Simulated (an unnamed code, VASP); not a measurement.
**Cross-check of KF (Carobbiite) between VASP and the unnamed code**

One calculation is typed for both programs; each brings its own data sets. How far apart do they land? The cell is taken from a series of runs on this material, whose earlier steps may have relaxed, scaled, displaced or heated it; both programs get it as it stands.

Method: plane waves, with VASP 6.6.1 beside it; PBE, in the unnamed code.

## (1) The starting structure

It takes space group Fm-3m (No. 225, cubic). Conventional cell: a = 5.510 Å, b = 5.510 Å, c = 5.510 Å, α = 90.00°, β = 90.00°, γ = 90.00°. Nearest to K lie 6 F at 2.75 Å. Nearest to F lie 6 K at 2.75 Å. Farther neighbours and most contacts between anions are not listed.

Coordinates:

```cif
data_structure
_symmetry_space_group_name_H-M 'P 1'
_symmetry_Int_Tables_number 1
_cell_length_a 3.8959
_cell_length_b 3.8959
_cell_length_c 3.8959
_cell_angle_alpha 60.000
_cell_angle_beta 60.000
_cell_angle_gamma 60.000
_cell_volume 41.81
loop_
_atom_site_label
_atom_site_type_symbol
_atom_site_fract_x
_atom_site_fract_y
_atom_site_fract_z
_atom_site_occupancy
K1 K 0.00000 0.00000 0.00000 1
F2 F 0.50000 0.50000 0.50000 1
```

## (2) the unnamed code: zone-centre phonons, PBE

The unnamed code runs on its default PAW (the set named soft_2) files.

Second derivatives magnify differences that forces hide, and they need a tight electronic threshold.

Input file input.yaml:

```yaml
crystal:
  lattice:
    - [0.0, 2.7548181517, 2.7548181517]
    - [2.7548181517, 0.0, 2.7548181517]
    - [2.7548181517, 2.7548181517, 0.0]
  atoms:
    - { symbol: K, position: [0.0, 0.0, 0.0] }
    - { symbol: F, position: [0.5, 0.5, 0.5] }
kpoints:
  mp_grid: { grid: [8, 8, 8] }
hamiltonian:
  xc: pbe
scf:
  occupations: { method: fixed }
output:
  eigenvalues: true
phonons:
  method: dfpt
  dielectric: true
  rigid_motions: translations
  qmesh: [4, 4, 4]
  temperatures: { t_max: 1000, t_step: 50 }
  qpath:
    path:
      - [[0.0, 0.0, 0.0], [0.5, 0.0, 0.5], [0.625, 0.25, 0.625]]
      - [[0.375, 0.375, 0.75], [0.0, 0.0, 0.0], [0.5, 0.5, 0.5], [0.5, 0.25, 0.75], [0.5, 0.0, 0.5]]
    npoints: 10
```

Started as:

```bash
$ dft run input.yaml --threads 2 --pin off --max-ram 5120MiB --backend cpu --events-out ev --progress --plain --runs-dir out
```

Numbers of over 12 decimals in the logs are rounded to 6 here.

Log:

```text
Engine: dft, aarch64-unknown-linux-gnu
Pseudopotentials: kind: paw
Pseudopotential: K, paw, valence charge 9, recommended cutoff 420 eV (normal), K.paw
Pseudopotential: F, paw, valence charge 7, recommended cutoff 420 eV (normal), F.paw
Functional definition: PBE
  parameter kappa = 0.804
  parameter beta = 0.066725
  exchange = pbe_x(kappa = kappa, mu = beta*pi^2/3)
  correlation = pbe_c(beta = beta)
Crystal: 2 atoms, lattice volume = 41.813 Å³
Basis set: ecut = 420 eV, 869 PW (Γ), exchange–correlation on 54×54×54 points (8 copies of the dense FFT grid, shifted against one another)
Bands: 12, of which v1, the nominal top of the filled ones, is band 8 counted from 1 (7 counted from 0)
Symmetry: 48 space group operations
k-points: 59 of 512 (irreducible under 8 space group operations, time reversal used)
Non-local potential: K, projectors of the file, l = 0: 3, l = 1: 2, l = 2: 2
Non-local potential: F, projectors of the file, l = 0: 2, l = 1: 2, l = 2: 1
PAW form: soft (Blöchl's): semilocal exchange-correlation on the pseudo side does not see the compensation charge
PAW one-centre angular grid: K, 110 points (default); XC on 64 Gauss nodes
PAW one-centre angular grid: F, 110 points (default); XC on 64 Gauss nodes
Initial density: superposition of atomic densities (neutral atoms: chi_scale 0, normalization atom), corrected by the library's trained network
Initial wavefunctions: pseudopotential atomic-orbital guess
Functional: x = pbe(κ = 0.804, μ = 0.219515), c = pbe(β = 0.066725)
SCF iter   1: F=—  HF=-2348.794784 eV  |F-HF|=—  |Δ(HF+E_count)|=         —  Δρ=5.53e-4  dr2=5.89e-5  ethr=1.77e-3  ⟨swp⟩=4.4  Hψ=3825  notcnv=0  defer=106
preconditioner: auto → none  [insulator: Δε(μ)=5.722 eV  Ē_g=17.275 eV  n_scr=14 (ndim 8)  ℏωp=21.5 eV  f_vac=0.160  ε∞_Penn≈2.5]
SCF iter   2: F=—  HF=-2348.794783 eV  |F-HF|=—  |Δ(HF+E_count)|=   1.09e-6  Δρ=8.43e-4  dr2=2.33e-4  ethr=3.68e-7  ⟨swp⟩=2.1  Hψ=1782  notcnv=0  defer=116
SCF iter   3: F=—  HF=-2348.794746 eV  |F-HF|=—  |Δ(HF+E_count)|=   3.72e-5  Δρ=3.36e-4  dr2=4.20e-5  ethr=3.68e-7  ⟨swp⟩=2.0  Hψ=1122  notcnv=0  defer=81
SCF iter   4: F=—  HF=-2348.794769 eV  |F-HF|=—  |Δ(HF+E_count)|=   2.30e-5  Δρ=1.64e-4  dr2=8.69e-6  ethr=2.62e-7  ⟨swp⟩=2.0  Hψ=1233  notcnv=0  defer=54
SCF iter   5: F=—  HF=-2348.794766 eV  |F-HF|=—  |Δ(HF+E_count)|=   2.84e-6  Δρ=1.07e-4  dr2=3.80e-6  ethr=5.43e-8  ⟨swp⟩=1.0  Hψ=708  notcnv=0
SCF iter   6: F=—  HF=-2348.794765 eV  |F-HF|=—  |Δ(HF+E_count)|=   4.27e-7  Δρ=4.39e-5  dr2=6.48e-7  ethr=2.37e-8  ⟨swp⟩=2.0  Hψ=816  notcnv=0
SCF iter   7: F=—  HF=-2348.794767 eV  |F-HF|=—  |Δ(HF+E_count)|=   1.40e-6  Δρ=1.02e-5  dr2=3.51e-8  ethr=4.05e-9  ⟨swp⟩=2.0  Hψ=863  notcnv=0
SCF iter   8: F=—  HF=-2348.794767 eV  |F-HF|=—  |Δ(HF+E_count)|=   8.94e-9  Δρ=1.19e-6  dr2=4.73e-10  ethr=2.19e-10  ⟨swp⟩=2.0  Hψ=883  notcnv=0
SCF iter   9: F=-2348.794767 eV  HF=-2348.794767 eV  |F-HF|=1.23e-11  |Δ(HF+E_count)|=  1.15e-10  Δρ=2.04e-7  dr2=1.38e-11  ethr=1.00e-12  ⟨swp⟩=7.0  Hψ=3966  notcnv=0
SCF 1 converged in 9 iterations: F = -2348.794767 eV  dr2 = 1.38e-11
  greatest PAW one-centre occupation: 0.987 electrons in one spin orbital (limit 2), on the K atom at site 0 (counted from 0), in its partial waves of l = 0
DFPT response loops at Γ: preconditioner auto → none (the input reference at scf.mixing.eps_inf says where Resta's filter doesn't serve); β = 0.50; Broyden in place of MSR1
NSCF: frozen V_eff on 29 k-points
NSCF: frozen V_eff on 576 k-points
DFPT response loops at q = (0, 0, 0.25) (fractional): mixed as the last ones told, above
NSCF: frozen V_eff on 300 k-points
DFPT response loops at q = (0, 0, -0.5) (fractional): mixed as the last ones told, above
NSCF: frozen V_eff on 328 k-points
DFPT response loops at q = (0, 0.25, 0.25) (fractional): mixed as the last ones told, above
NSCF: frozen V_eff on 1024 k-points
DFPT response loops at q = (0, 0.25, -0.5) (fractional): mixed as the last ones told, above
NSCF: frozen V_eff on 576 k-points
DFPT response loops at q = (0, 0.25, -0.25) (fractional): mixed as the last ones told, above
NSCF: frozen V_eff on 190 k-points
DFPT response loops at q = (0, -0.5, -0.5) (fractional): mixed as the last ones told, above
NSCF: frozen V_eff on 328 k-points
DFPT response loops at q = (0.25, -0.5, -0.25) (fractional): mixed as the last ones told, above
SCF converged after 9 iterations
Free energy (F): -2348.794767 eV
Harris-Foulkes:  -2348.794767 eV  (|F-HF|=1.23e-11)
Internal energy: -2348.794767 eV  (E = F + TS)
E sigma→0 (E₀):  -2348.794767 eV
Fermi energy:    0.862570 eV
--- Per-component energies (eV) ---
  E_band       = -136.708581
  E_kinetic    = 461.170650
  E_local      = -1158.064837  (includes V_loc(G=0)·N_el)
  E_nonlocal   = 85.823228
  E_hartree    = 418.740143
  E_xc         = -216.126359
  E_vxc        = -268.607522  (∫ρ·V_xc dr)
  E_paw        = -982.035630  (= ΣΔE_a)
  E_vpaw       = -94.512343  (= ΣTr[D̂ρ^β])
  E_aug_tail   = 0.002052  (compensation charges beyond the density's cutoff)
  E_ewald      = -958.304013
  E_smearing   = -0.000000  (= −TS)
  E_closure    = -0.000000  (closes the sum)
  Σ components = -2348.794767   (vs F -2348.794767, Δ=0.00e0)
--- Band table (eV; the first three rows and the last of 59) ---
  k-point 0: bands = [... 4 lower, -8.8363, 0.8626, 0.8626, 0.8626, 6.5871, 11.2723, 11.2723, 11.2723]
  k-point 1: bands = [... 4 lower, -8.8409, 0.7408, 0.8209, 0.8209, 6.9862, 11.0310, 11.4588, 11.4588]
  k-point 2: bands = [... 4 lower, -8.8520, 0.4806, 0.7211, 0.7211, 8.0001, 10.6634, 11.9131, 11.9131]
  k-point 58: bands = [... 4 lower, -8.9109, 0.5231, 0.6823, 0.6823, 10.2795, 10.2795, 11.5482, 13.5379]
--- Phonons (Γ-DFPT): 2 representative perturbations + reference, on 59 of 512 k-points (Σ response iterations 7) ---
  k mesh reduced under 8 symmetry operations, with k and −k counted as one. Each operation leaves every solved perturbation unchanged. A smaller set is not considered because the run solves the response to a homogeneous field
  ASR residual: 2.009e-4 → 0.000e0 eV/Å²; symmetrization residual: 1.877e-10 eV/Å²
  ASR residual per site (eV/Å²): 5.94e-5 2.01e-4
  Γ frequencies (cm⁻¹): 0.00 0.00 0.00 143.09 143.09 143.09
  ε∞ (high-frequency dielectric tensor):
        1.927710    -0.000000     0.000000
        0.000000     1.927710    -0.000000
        0.000000     0.000000     1.927710
  ε⁰ (static dielectric tensor: ions relaxed, cell fixed):
        7.654090     0.000000    -0.000000
        0.000000     7.654090    -0.000000
       -0.000000     0.000000     7.654090
  ε⁰ − ε∞ (ionic part):
        5.726380     0.000000    -0.000000
        0.000000     5.726380     0.000000
       -0.000000     0.000000     5.726380
  softest optical mode at Γ: 143.09 cm⁻¹; the repairs (sum rule, projections) moved no ω² at Γ by more than (1.70 cm⁻¹)²
  Born effective charges Z* (e; rows j = field, columns β = displacement):
    site 0:
         1.12865    0.00000   -0.00000
        -0.00000    1.12865   -0.00000
        -0.00000   -0.00000    1.12865
    site 1:
        -1.12865   -0.00000    0.00000
         0.00000   -1.12865    0.00000
         0.00000    0.00000   -1.12865
  Z* charge neutrality: 3.726e-5 e pre-enforcement
  k-mesh period / interband length: 31.2 Å / 0.84 Å = 36.92 at k = (0.0000, 0.0000, 0.0000), direct gap 5.725 eV — 14 or more, which is no proof of convergence
  optical modes at Γ without the LO–TO term, one row a degenerate level:
      ω (cm⁻¹)  modes    IR ((D/Å)²/amu)
        143.09      3             6.8957
  optical modes at Γ + LO–TO along q̂ = [1.0000, 0.0000, 0.0000]:
      ω (cm⁻¹)  modes    IR ((D/Å)²/amu)
        143.09      2             4.5972
        285.13      1             2.2986
  optical modes at Γ + LO–TO along q̂ = [0.0000, 1.0000, 0.0000]:
      ω (cm⁻¹)  modes    IR ((D/Å)²/amu)
        143.09      2             4.5972
        285.13      1             2.2986
  optical modes at Γ + LO–TO along q̂ = [0.0000, 0.0000, 1.0000]:
      ω (cm⁻¹)  modes    IR ((D/Å)²/amu)
        143.09      2             4.5972
        285.13      1             2.2986
--- Phonons (arbitrary-q DFPT): 8 irreducible q on the 4×4×4 mesh ---
  q = [0.0000, 0.0000, 0.0000] (star 1, of the zone-centre solve; hermiticity 3.90e-10, symmetrization 1.58e-13): -0.00 0.00 0.00 143.09 143.09 143.09
  q = [0.0000, 0.0000, 0.2500] (star 8, 2 solved perturbations on 288 of 512 k-point pairs; hermiticity 5.66e-7, symmetrization 2.49e-13): 62.42 62.42 107.52 141.32 141.32 267.89
  q = [0.0000, 0.0000, -0.5000] (star 4, 2 solved perturbations on 150 of 512 k-point pairs; hermiticity 2.65e-13, symmetrization 5.77e-13): 91.52 91.52 137.34 137.34 176.82 232.92
  q = [0.0000, 0.2500, 0.2500] (star 6, 4 solved perturbations in 528 linear systems a pass and spin channel, the states on 164 of 512 k-point pairs; hermiticity 3.67e-7, symmetrization 2.16e-13): 66.11 66.11 112.97 146.60 146.60 241.94
  q = [0.0000, 0.2500, -0.5000] (star 24, 4 solved perturbations in 1600 linear systems a pass and spin channel, the states on 512 of 512 k-point pairs; hermiticity 1.12e-6, symmetrization 3.04e-13): 91.71 112.83 143.79 148.34 152.05 206.60
  q = [0.0000, 0.2500, -0.2500] (star 12, 4 solved perturbations in 904 linear systems a pass and spin channel, the states on 288 of 512 k-point pairs; hermiticity 6.20e-7, symmetrization 5.68e-13): 89.98 106.61 137.86 139.47 153.02 228.10
  q = [0.0000, -0.5000, -0.5000] (star 3, 4 solved perturbations in 308 linear systems a pass and spin channel, the states on 95 of 512 k-point pairs; hermiticity 2.34e-6, symmetrization 1.61e-13): 92.30 92.30 147.20 149.70 149.70 184.51
  q = [0.2500, -0.5000, -0.2500] (star 6, 4 solved perturbations in 502 linear systems a pass and spin channel, the states on 164 of 512 k-point pairs; hermiticity 4.56e-7, symmetrization 5.51e-13): 116.10 131.12 131.12 162.01 162.01 164.74
  sum rule: each row above includes the acoustic sum rule's correction from the zone centre's row sums; it moved no ω² by more than (1.70 cm⁻¹)²
  mesh force constants: q→R imaginary residual 2.02e-18; ASR residual 2.009e-4 → 0.000e0 eV/Å²; symmetrization residual 8.882e-16 eV/Å²
  interpolated dispersion: 63 rows × 6 modes
  density of states and harmonic sums: on the 20×20×20 q-mesh, interpolated from the force constants of a 4×4×4 supercell (with the dipole–dipole term)
  largest difference from the sums on the solved wave vectors: F 1.20e-2 eV, S 1.60e-5 and C_V 3.99e-6 eV/K
  zero-point energy: 0.051819 eV/cell   skipped modes (ω ≤ 0): 3   left out of the sums: 6.25e-5 of the cell's modes: C_V's classical limit lies that fraction below 3 k_B per atom; for a crystal, a wire or a layer, F and S can be off by more, and a phonons.interpolated_qmesh denser along its periods is the remedy for the sampling
```

The job ended after 1.7 min (2 threads of Arm Neoverse V2, shared host).

(Part 1 of 2 ends here.)

[Lines on the potential files, build, host, timing and source positions are cut from VASP's logs without a mark.]

[Logs are printed without paths, hosts, clocks, repeated set-up lines and the standing remarks that a program may print on its own settings, such as how far it seeks lower states.]

[Hosts, paths, dates, database ids (printed as entryN), source tags and the programs' standing remarks are cut or masked in the printed files.]

[VASP runs that did not converge can be left out without a line of their own.]
